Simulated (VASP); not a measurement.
# InTe (Pm-3m) in VASP: a series of runs

The runs below take InTe through single point, with PBE.

All numbers are computed with VASP 6.6.1; they aren't measurements. Logs are shortened: lines on timing, memory, paths and dates and some standing lists are left out, and cuts for length are marked.

## 1. Starting point

It takes space group Pm-3m (No. 221, cubic). The conventional cell has a = 3.882 Å, b = 3.882 Å, c = 3.882 Å, α = 90.00°, β = 90.00°, γ = 90.00°. Around Te (site symmetry m-3m) lie 8 In at 3.36 Å. Around In (site symmetry m-3m) lie 8 Te at 3.36 Å.

The cell comes from a database or a generator and needn't be the stable form of this composition.

## 2. Single point, PBE, spin-orbit coupling, no magnetisation

Contents of INCAR:

```
SYSTEM = InTe
  PREC = Accurate
  ENCUT = 460
  EDIFF = 1E-7
  ISMEAR = 0
  SIGMA = 0.02
  LREAL = .False.
  LASPH = .True.
  NELM = 100
  ALGO = Normal
  ISIF = 2
  LWAVE = .False.
  LCHARG = .False.
  LNONCOLLINEAR = .True.
  MAGMOM = 0 0 0 0 0 0
  LORBIT = 11
  LSORBIT = .True.
  GGA_COMPAT = .False.
  GGA = PE
  NBANDS = 35
```

Contents of KPOINTS:

```
Automatic mesh
0
Gamma
  5 5 5
  0 0 0
```

Contents of POSCAR:

```
InTe
1.0
    3.8823560000      0.0000000000      0.0000000000
    0.0000000000      3.8823560000      0.0000000000
    0.0000000000      0.0000000000      3.8823560000
Te In
1 1
Direct
    0.5000000000      0.5000000000      0.5000000000
    0.0000000000      0.0000000000      0.0000000000
```

Potentials or basis: VASP PAW PBE potentials, release 64 (Te, In_d).

Command:

```console
$ cat potpaw_PBE.64/Te/POTCAR potpaw_PBE.64/In_d/POTCAR > POTCAR
$ mpirun -np 1 vasp_ncl > vasp.out
```

OUTCAR:

```text
SYSTEM = InTe
   PREC = Accurate
   ENCUT = 460
   EDIFF = 1E-7
   ISMEAR = 0
   LREAL = .False.
   LASPH = .True.
   NELM = 100
   ISIF = 2
   LNONCOLLINEAR = .True.
   LORBIT = 11
   LSORBIT = .True.
   GGA = PE

 Found     10 irreducible k-points:

 Following reciprocal coordinates:
            Coordinates               Weight
  0.000000  0.000000  0.000000      1.000000
  0.200000  0.000000  0.000000      6.000000
  0.400000  0.000000  0.000000      6.000000
  0.200000  0.200000  0.000000     12.000000
  0.400000  0.200000  0.000000     24.000000
  0.400000  0.400000  0.000000     12.000000
   k-points           NKPTS =     10   k-points in BZ     NKDIM =     10   number of bands    NBANDS=     35
   number of dos      NEDOS =    301   number of ions     NIONS =      2
   total plane-waves  NPLWV =  21952
   dimension x,y,z NGX =    28 NGY =   28 NGZ =   28
   dimension x,y,z NGXF=    56 NGYF=   56 NGZF=   56
   ions per type =               1   1
   NGX,Y,Z   is equivalent  to a cutoff of  11.99, 11.99, 11.99 a.u.
   NGXF,Y,Z  is equivalent  to a cutoff of  23.98, 23.98, 23.98 a.u.
 SYSTEM =  InTe
   PREC   = accura    normal or accurate (medium, high low for compatibility)
   ISTART =      0    job   : 0-new  1-cont  2-samecut
   ICHARG =      2    charge: 1-file 2-atom 10-const
   ISPIN  =      1    spin polarized calculation?
   LNONCOLLINEAR =      T non collinear calculations
   LSORBIT =      T    spin-orbit coupling
   LASPH  =      T    aspherical Exc in radial PAW
   ENCUT  =  460.0 eV  33.81 Ry    5.81 a.u.   6.79  6.79  6.79*2*pi/ulx,y,z
   NELM   =    100;   NELMIN=  2; NELMDL= -5     # of ELM steps
   EDIFF  = 0.1E-06   stopping-criterion for ELM
   LREAL  =      F    real-space projection
   EDIFFG = 0.1E-05   stopping-criterion for IOM
   NSW    =      0    number of steps for IOM
   IBRION =     -1    ionic relax: 0-MD 1-quasi-New 2-CG
   NFREE  =      0    steps in history (QN), initial steepest desc. (CG)
   ISIF   =      2    stress and relaxation
   ISYM   =      2    0-nonsym 1-usesym 2-fastsym
   POTIM  = 0.5000    time-step for ionic-motion
   TEBEG  =    0.0;   TEEND  =   0.0 temperature during run
   PSTRESS=    0.0 pullay stress
   NELECT =      19.0000    total number of electrons
   NUPDOWN=      -1.0000    fix difference up-down
   EMIN   =  10.00;   EMAX   =-10.00  energy-range for DOS
   EFERMI =   0.00;   METHOD = LEGACY
   ISMEAR =     0;   SIGMA  =   0.02  broadening in eV -4-tet -1-fermi 0-gaus
   EFERMI_NEDOS =   21; number of points for ismear=-14 and -15
   IALGO  =     38    algorithm
   IMIX   =      4    mixing-type and parameters
     AMIX     =   0.40;   BMIX     =  1.00
     AMIX_MAG =   1.60;   BMIX_MAG =  1.00
  volume/ion in A,a.u.               =      29.26       197.45
  Fermi-wavevector in a.u.,A,eV,Ry     =   1.125202  2.126324 17.226072  1.266081
  Thomas-Fermi vector in A             =   2.261878
   LORBIT       =     11    0 simple, 1 ext, 2 COOP (PROOUT), +10 PAW based schemes
[... 257 lines left out ...]
  energy-cutoff  :      460.00
  volume of cell :       58.52
      direct lattice vectors                 reciprocal lattice vectors
     3.882356000  0.000000000  0.000000000     0.257575555  0.000000000  0.000000000
     0.000000000  3.882356000  0.000000000     0.000000000  0.257575555  0.000000000
     0.000000000  0.000000000  3.882356000     0.000000000  0.000000000  0.257575555

 POSITION                                       TOTAL-FORCE (eV/Angst)
 -----------------------------------------------------------------------------------
      1.94118      1.94118      1.94118         0.000000      0.000000      0.000000
      0.00000      0.00000      0.00000         0.000000      0.000000      0.000000
 -----------------------------------------------------------------------------------
    total drift:                               -0.000000     -0.000000     -0.000000

  FREE ENERGIE OF THE ION-ELECTRON SYSTEM (eV)
  ---------------------------------------------------
  free  energy   TOTEN  =        -5.9673972045 eV

  energy  without entropy=       -5.9671890601  energy(sigma->0) =       -5.96729313

 Spin-Orbit-Coupling matrix elements

 Ion:    1  E_soc:     -0.3051581
 l=   1
     0.0000000    -0.0508148    -0.0508148
    -0.0508148     0.0000000    -0.0508148
    -0.0508148    -0.0508148     0.0000000
 l=   2
     0.0000000    -0.0000036     0.0000000    -0.0000036    -0.0000413
    -0.0000036     0.0000000    -0.0000310    -0.0000036    -0.0000103
     0.0000000    -0.0000310     0.0000000    -0.0000310     0.0000000
    -0.0000036    -0.0000036    -0.0000310     0.0000000    -0.0000103
    -0.0000413    -0.0000103     0.0000000    -0.0000103     0.0000000
 l=   3
     0.0000000     0.0000000     0.0000000     0.0000000     0.0000000     0.0000000     0.0000000
     0.0000000     0.0000000     0.0000000     0.0000000     0.0000000     0.0000000     0.0000000
     0.0000000     0.0000000     0.0000000     0.0000000     0.0000000     0.0000000     0.0000000
     0.0000000     0.0000000     0.0000000     0.0000000     0.0000000     0.0000000     0.0000000
     0.0000000     0.0000000     0.0000000     0.0000000     0.0000000     0.0000000     0.0000000
     0.0000000     0.0000000     0.0000000     0.0000000     0.0000000     0.0000000     0.0000000
     0.0000000     0.0000000     0.0000000     0.0000000     0.0000000     0.0000000     0.0000000

 Ion:    2  E_soc:     -0.0572735
 l=   1
     0.0000000    -0.0031079    -0.0031079
    -0.0031079     0.0000000    -0.0031079
    -0.0031079    -0.0031079     0.0000000
 l=   2
     0.0000000    -0.0013301     0.0000000    -0.0013301    -0.0051076
    -0.0013301     0.0000000    -0.0038307    -0.0013301    -0.0012769
     0.0000000    -0.0038307     0.0000000    -0.0038307     0.0000000
    -0.0013301    -0.0013301    -0.0038307     0.0000000    -0.0012769
    -0.0051076    -0.0012769     0.0000000    -0.0012769     0.0000000
 l=   3
     0.0000000     0.0000000     0.0000000     0.0000000     0.0000000     0.0000000     0.0000000
     0.0000000     0.0000000     0.0000000     0.0000000     0.0000000     0.0000000     0.0000000
     0.0000000     0.0000000     0.0000000     0.0000000     0.0000000     0.0000000     0.0000000
     0.0000000     0.0000000     0.0000000     0.0000000     0.0000000     0.0000000     0.0000000
     0.0000000     0.0000000     0.0000000     0.0000000     0.0000000     0.0000000     0.0000000
     0.0000000     0.0000000     0.0000000     0.0000000     0.0000000     0.0000000     0.0000000
     0.0000000     0.0000000     0.0000000     0.0000000     0.0000000     0.0000000     0.0000000

 total charge

# of ion       s       p       d       tot
------------------------------------------
    1        1.406   1.890   0.026   3.321
    2        1.055   0.331   9.860  11.246
--------------------------------------------------
tot          2.461   2.220   9.886  14.567

 magnetization (x)

# of ion       s       p       d       tot
------------------------------------------
    1        0.000   0.000  -0.000   0.000
    2        0.000   0.000  -0.000   0.000
--------------------------------------------------
tot          0.000   0.000  -0.000   0.000

 magnetization (y)

# of ion       s       p       d       tot
------------------------------------------
    1        0.000   0.000   0.000   0.000
    2        0.000   0.000  -0.000  -0.000
--------------------------------------------------
tot          0.000   0.000  -0.000  -0.000

 magnetization (z)

# of ion       s       p       d       tot
------------------------------------------
    1       -0.000   0.000   0.000  -0.000
    2        0.000   0.000   0.000   0.000
--------------------------------------------------
tot         -0.000   0.000   0.000  -0.000
```

It took 18 s on 1 thread of Intel Xeon 6975P-C (Granite Rapids), shared host; peak memory 0.25 GiB.

These settings aren't checked as converged: the numbers below hold their error.

What came out:

```
Free energy                                           : -5.9674 eV
Pressure                                              : 1.2 GPa
Valence electrons inside the program's atomic spheres : Te 3.32; In 11.25
```

## 3. Single point, PBE, spin-orbit coupling, no magnetisation

Edit INCAR of step 2 so:

```diff
@@ -2,3 +2,3 @@
   PREC = Accurate
-  ENCUT = 460
+  ENCUT = 520
   EDIFF = 1E-7
```

KPOINTS is that of step 2.

POSCAR is that of step 2.

Potentials or basis: VASP PAW PBE potentials, release 64 (Te, In_d).

Command:

```console
$ cat potpaw_PBE.64/Te/POTCAR potpaw_PBE.64/In_d/POTCAR > POTCAR
$ mpirun -np 1 vasp_ncl > vasp.out
```

It took 24 s on 1 thread of Intel Xeon 6975P-C (Granite Rapids), shared host; peak memory 0.28 GiB.

These settings aren't checked as converged: the numbers below hold their error.

Results:

```
Free energy                                           : -5.9671 eV
Pressure                                              : 1.1 GPa
Valence electrons inside the program's atomic spheres : Te 3.32; In 11.25
```

## 4. Single point, PBE, spin-orbit coupling, no magnetisation

Edit INCAR of step 3 so:

```diff
@@ -2,3 +2,3 @@
   PREC = Accurate
-  ENCUT = 520
+  ENCUT = 400
   EDIFF = 1E-7
```

Contents of KPOINTS:

```
Automatic mesh
0
Gamma
  6 6 6
  0 0 0
```

POSCAR is that of step 3.

Potentials or basis: VASP PAW PBE potentials, release 64 (Te, In_d).

Command:

```console
$ cat potpaw_PBE.64/Te/POTCAR potpaw_PBE.64/In_d/POTCAR > POTCAR
$ mpirun -np 1 vasp_ncl > vasp.out
```

OUTCAR:

```text
SYSTEM = InTe
   PREC = Accurate
   ENCUT = 400
   EDIFF = 1E-7
   ISMEAR = 0
   LREAL = .False.
   LASPH = .True.
   NELM = 100
   ISIF = 2
   LNONCOLLINEAR = .True.
   LORBIT = 11
   LSORBIT = .True.
   GGA = PE

 Found     20 irreducible k-points:

 Following reciprocal coordinates:
            Coordinates               Weight
  0.000000  0.000000  0.000000      1.000000
  0.166667  0.000000  0.000000      6.000000
  0.333333  0.000000  0.000000      6.000000
  0.500000  0.000000  0.000000      3.000000
  0.166667  0.166667  0.000000     12.000000
  0.333333  0.166667  0.000000     24.000000
   k-points           NKPTS =     20   k-points in BZ     NKDIM =     20   number of bands    NBANDS=     35
   number of dos      NEDOS =    301   number of ions     NIONS =      2
   total plane-waves  NPLWV =  21952
   dimension x,y,z NGX =    28 NGY =   28 NGZ =   28
   dimension x,y,z NGXF=    56 NGYF=   56 NGZF=   56
   ions per type =               1   1
   NGX,Y,Z   is equivalent  to a cutoff of  11.99, 11.99, 11.99 a.u.
   NGXF,Y,Z  is equivalent  to a cutoff of  23.98, 23.98, 23.98 a.u.
 SYSTEM =  InTe
   PREC   = accura    normal or accurate (medium, high low for compatibility)
   ISTART =      0    job   : 0-new  1-cont  2-samecut
   ICHARG =      2    charge: 1-file 2-atom 10-const
   ISPIN  =      1    spin polarized calculation?
   LNONCOLLINEAR =      T non collinear calculations
   LSORBIT =      T    spin-orbit coupling
   LASPH  =      T    aspherical Exc in radial PAW
   ENCUT  =  400.0 eV  29.40 Ry    5.42 a.u.   6.33  6.33  6.33*2*pi/ulx,y,z
   NELM   =    100;   NELMIN=  2; NELMDL= -5     # of ELM steps
   EDIFF  = 0.1E-06   stopping-criterion for ELM
   LREAL  =      F    real-space projection
   EDIFFG = 0.1E-05   stopping-criterion for IOM
   NSW    =      0    number of steps for IOM
   IBRION =     -1    ionic relax: 0-MD 1-quasi-New 2-CG
   NFREE  =      0    steps in history (QN), initial steepest desc. (CG)
   ISIF   =      2    stress and relaxation
   ISYM   =      2    0-nonsym 1-usesym 2-fastsym
   POTIM  = 0.5000    time-step for ionic-motion
   TEBEG  =    0.0;   TEEND  =   0.0 temperature during run
   PSTRESS=    0.0 pullay stress
   NELECT =      19.0000    total number of electrons
   NUPDOWN=      -1.0000    fix difference up-down
   EMIN   =  10.00;   EMAX   =-10.00  energy-range for DOS
   EFERMI =   0.00;   METHOD = LEGACY
[... 279 lines left out ...]
    total drift:                               -0.000000     -0.000000     -0.000000

  FREE ENERGIE OF THE ION-ELECTRON SYSTEM (eV)
  ---------------------------------------------------
  free  energy   TOTEN  =        -6.0506384794 eV

  energy  without entropy=       -6.0500663243  energy(sigma->0) =       -6.05035240

 Spin-Orbit-Coupling matrix elements

 Ion:    1  E_soc:     -0.2774518
 l=   1
     0.0000000    -0.0461675    -0.0461675
    -0.0461675     0.0000000    -0.0461675
    -0.0461675    -0.0461675     0.0000000
 l=   2
     0.0000000    -0.0000142     0.0000000    -0.0000142    -0.0000603
    -0.0000142     0.0000000    -0.0000453    -0.0000142    -0.0000151
     0.0000000    -0.0000453     0.0000000    -0.0000453     0.0000000
    -0.0000142    -0.0000142    -0.0000453     0.0000000    -0.0000151
    -0.0000603    -0.0000151     0.0000000    -0.0000151     0.0000000
 l=   3
     0.0000000     0.0000000     0.0000000     0.0000000     0.0000000     0.0000000     0.0000000
     0.0000000     0.0000000     0.0000000     0.0000000     0.0000000     0.0000000     0.0000000
     0.0000000     0.0000000     0.0000000     0.0000000     0.0000000     0.0000000     0.0000000
     0.0000000     0.0000000     0.0000000     0.0000000     0.0000000     0.0000000     0.0000000
     0.0000000     0.0000000     0.0000000     0.0000000     0.0000000     0.0000000     0.0000000
     0.0000000     0.0000000     0.0000000     0.0000000     0.0000000     0.0000000     0.0000000
     0.0000000     0.0000000     0.0000000     0.0000000     0.0000000     0.0000000     0.0000000

 Ion:    2  E_soc:     -0.0582700
 l=   1
     0.0000000    -0.0033525    -0.0033525
    -0.0033525     0.0000000    -0.0033525
    -0.0033525    -0.0033525     0.0000000
 l=   2
     0.0000000    -0.0013066     0.0000000    -0.0013066    -0.0050525
    -0.0013066     0.0000000    -0.0037894    -0.0013066    -0.0012631
     0.0000000    -0.0037894     0.0000000    -0.0037894     0.0000000
    -0.0013066    -0.0013066    -0.0037894     0.0000000    -0.0012631
    -0.0050525    -0.0012631     0.0000000    -0.0012631     0.0000000
 l=   3
     0.0000000     0.0000000     0.0000000     0.0000000     0.0000000     0.0000000     0.0000000
     0.0000000     0.0000000     0.0000000     0.0000000     0.0000000     0.0000000     0.0000000
     0.0000000     0.0000000     0.0000000     0.0000000     0.0000000     0.0000000     0.0000000
     0.0000000     0.0000000     0.0000000     0.0000000     0.0000000     0.0000000     0.0000000
     0.0000000     0.0000000     0.0000000     0.0000000     0.0000000     0.0000000     0.0000000
     0.0000000     0.0000000     0.0000000     0.0000000     0.0000000     0.0000000     0.0000000
     0.0000000     0.0000000     0.0000000     0.0000000     0.0000000     0.0000000     0.0000000

 total charge

# of ion       s       p       d       tot
------------------------------------------
    1        1.405   1.886   0.027   3.318
    2        1.031   0.340   9.861  11.232
--------------------------------------------------
tot          2.436   2.226   9.888  14.550

 magnetization (x)

# of ion       s       p       d       tot
------------------------------------------
    1       -0.000   0.000   0.000   0.000
    2        0.000   0.000  -0.000   0.000
--------------------------------------------------
tot          0.000   0.000  -0.000   0.000

 magnetization (y)

# of ion       s       p       d       tot
------------------------------------------
    1       -0.000   0.000   0.000   0.000
    2       -0.000   0.000  -0.000  -0.000
--------------------------------------------------
tot         -0.000   0.000  -0.000  -0.000

 magnetization (z)

# of ion       s       p       d       tot
------------------------------------------
    1        0.000  -0.000   0.000   0.000
    2        0.000   0.000   0.000   0.000
--------------------------------------------------
tot          0.000   0.000   0.000   0.000
```

OSZICAR:

```text
N       E                     dE             d eps       ncg     rms          rms(c)
DAV:   1     0.148244354441E+03    0.14824E+03   -0.68425E+03  1416   0.989E+02
DAV:   2     0.966652174319E+01   -0.13858E+03   -0.13171E+03  1448   0.282E+02
DAV:   3    -0.540802987880E+01   -0.15075E+02   -0.14707E+02  1684   0.103E+02
DAV:   4    -0.608747101263E+01   -0.67944E+00   -0.67770E+00  1696   0.214E+01
DAV:   5    -0.612782995787E+01   -0.40359E-01   -0.40353E-01  2181   0.493E+00    0.495E+00
DAV:   6    -0.605402479317E+01    0.73805E-01   -0.10504E-01  1922   0.430E+00    0.304E+00
DAV:   7    -0.605105366710E+01    0.29711E-02   -0.35056E-02  2104   0.121E+00    0.157E+00
DAV:   8    -0.605089967093E+01    0.15400E-03   -0.21152E-03  1717   0.348E-01    0.487E-01
DAV:   9    -0.605061748572E+01    0.28219E-03   -0.14442E-03  1938   0.398E-01    0.938E-02
DAV:  10    -0.605063520121E+01   -0.17715E-04   -0.18900E-04  1832   0.130E-01    0.403E-02
DAV:  11    -0.605063767999E+01   -0.24788E-05   -0.11664E-05  1975   0.233E-02    0.200E-02
DAV:  12    -0.605063831084E+01   -0.63085E-06   -0.11701E-06  1728   0.749E-03    0.554E-03
DAV:  13    -0.605063846475E+01   -0.15392E-06   -0.62403E-08  1375   0.202E-03    0.114E-03
DAV:  14    -0.605063847942E+01   -0.14665E-07   -0.21007E-08   950   0.183E-03
   1 F= -.60506385E+01 E0= -.60503524E+01  d E =-.572155E-03  mag=    -0.0000     0.0000     0.0000
```

Wall time 31 s (1 thread of Intel Xeon 6975P-C (Granite Rapids), shared host); peak memory 0.26 GiB.

The run converged, but some of its settings lie outside the range that counts as converged, so its numbers aren't taken as properties of the crystal.

What came out:

* Free energy: -6.0506 eV
* Pressure: 0.0 GPa
* Valence electrons inside the program's atomic spheres: Te 3.32; In 11.23
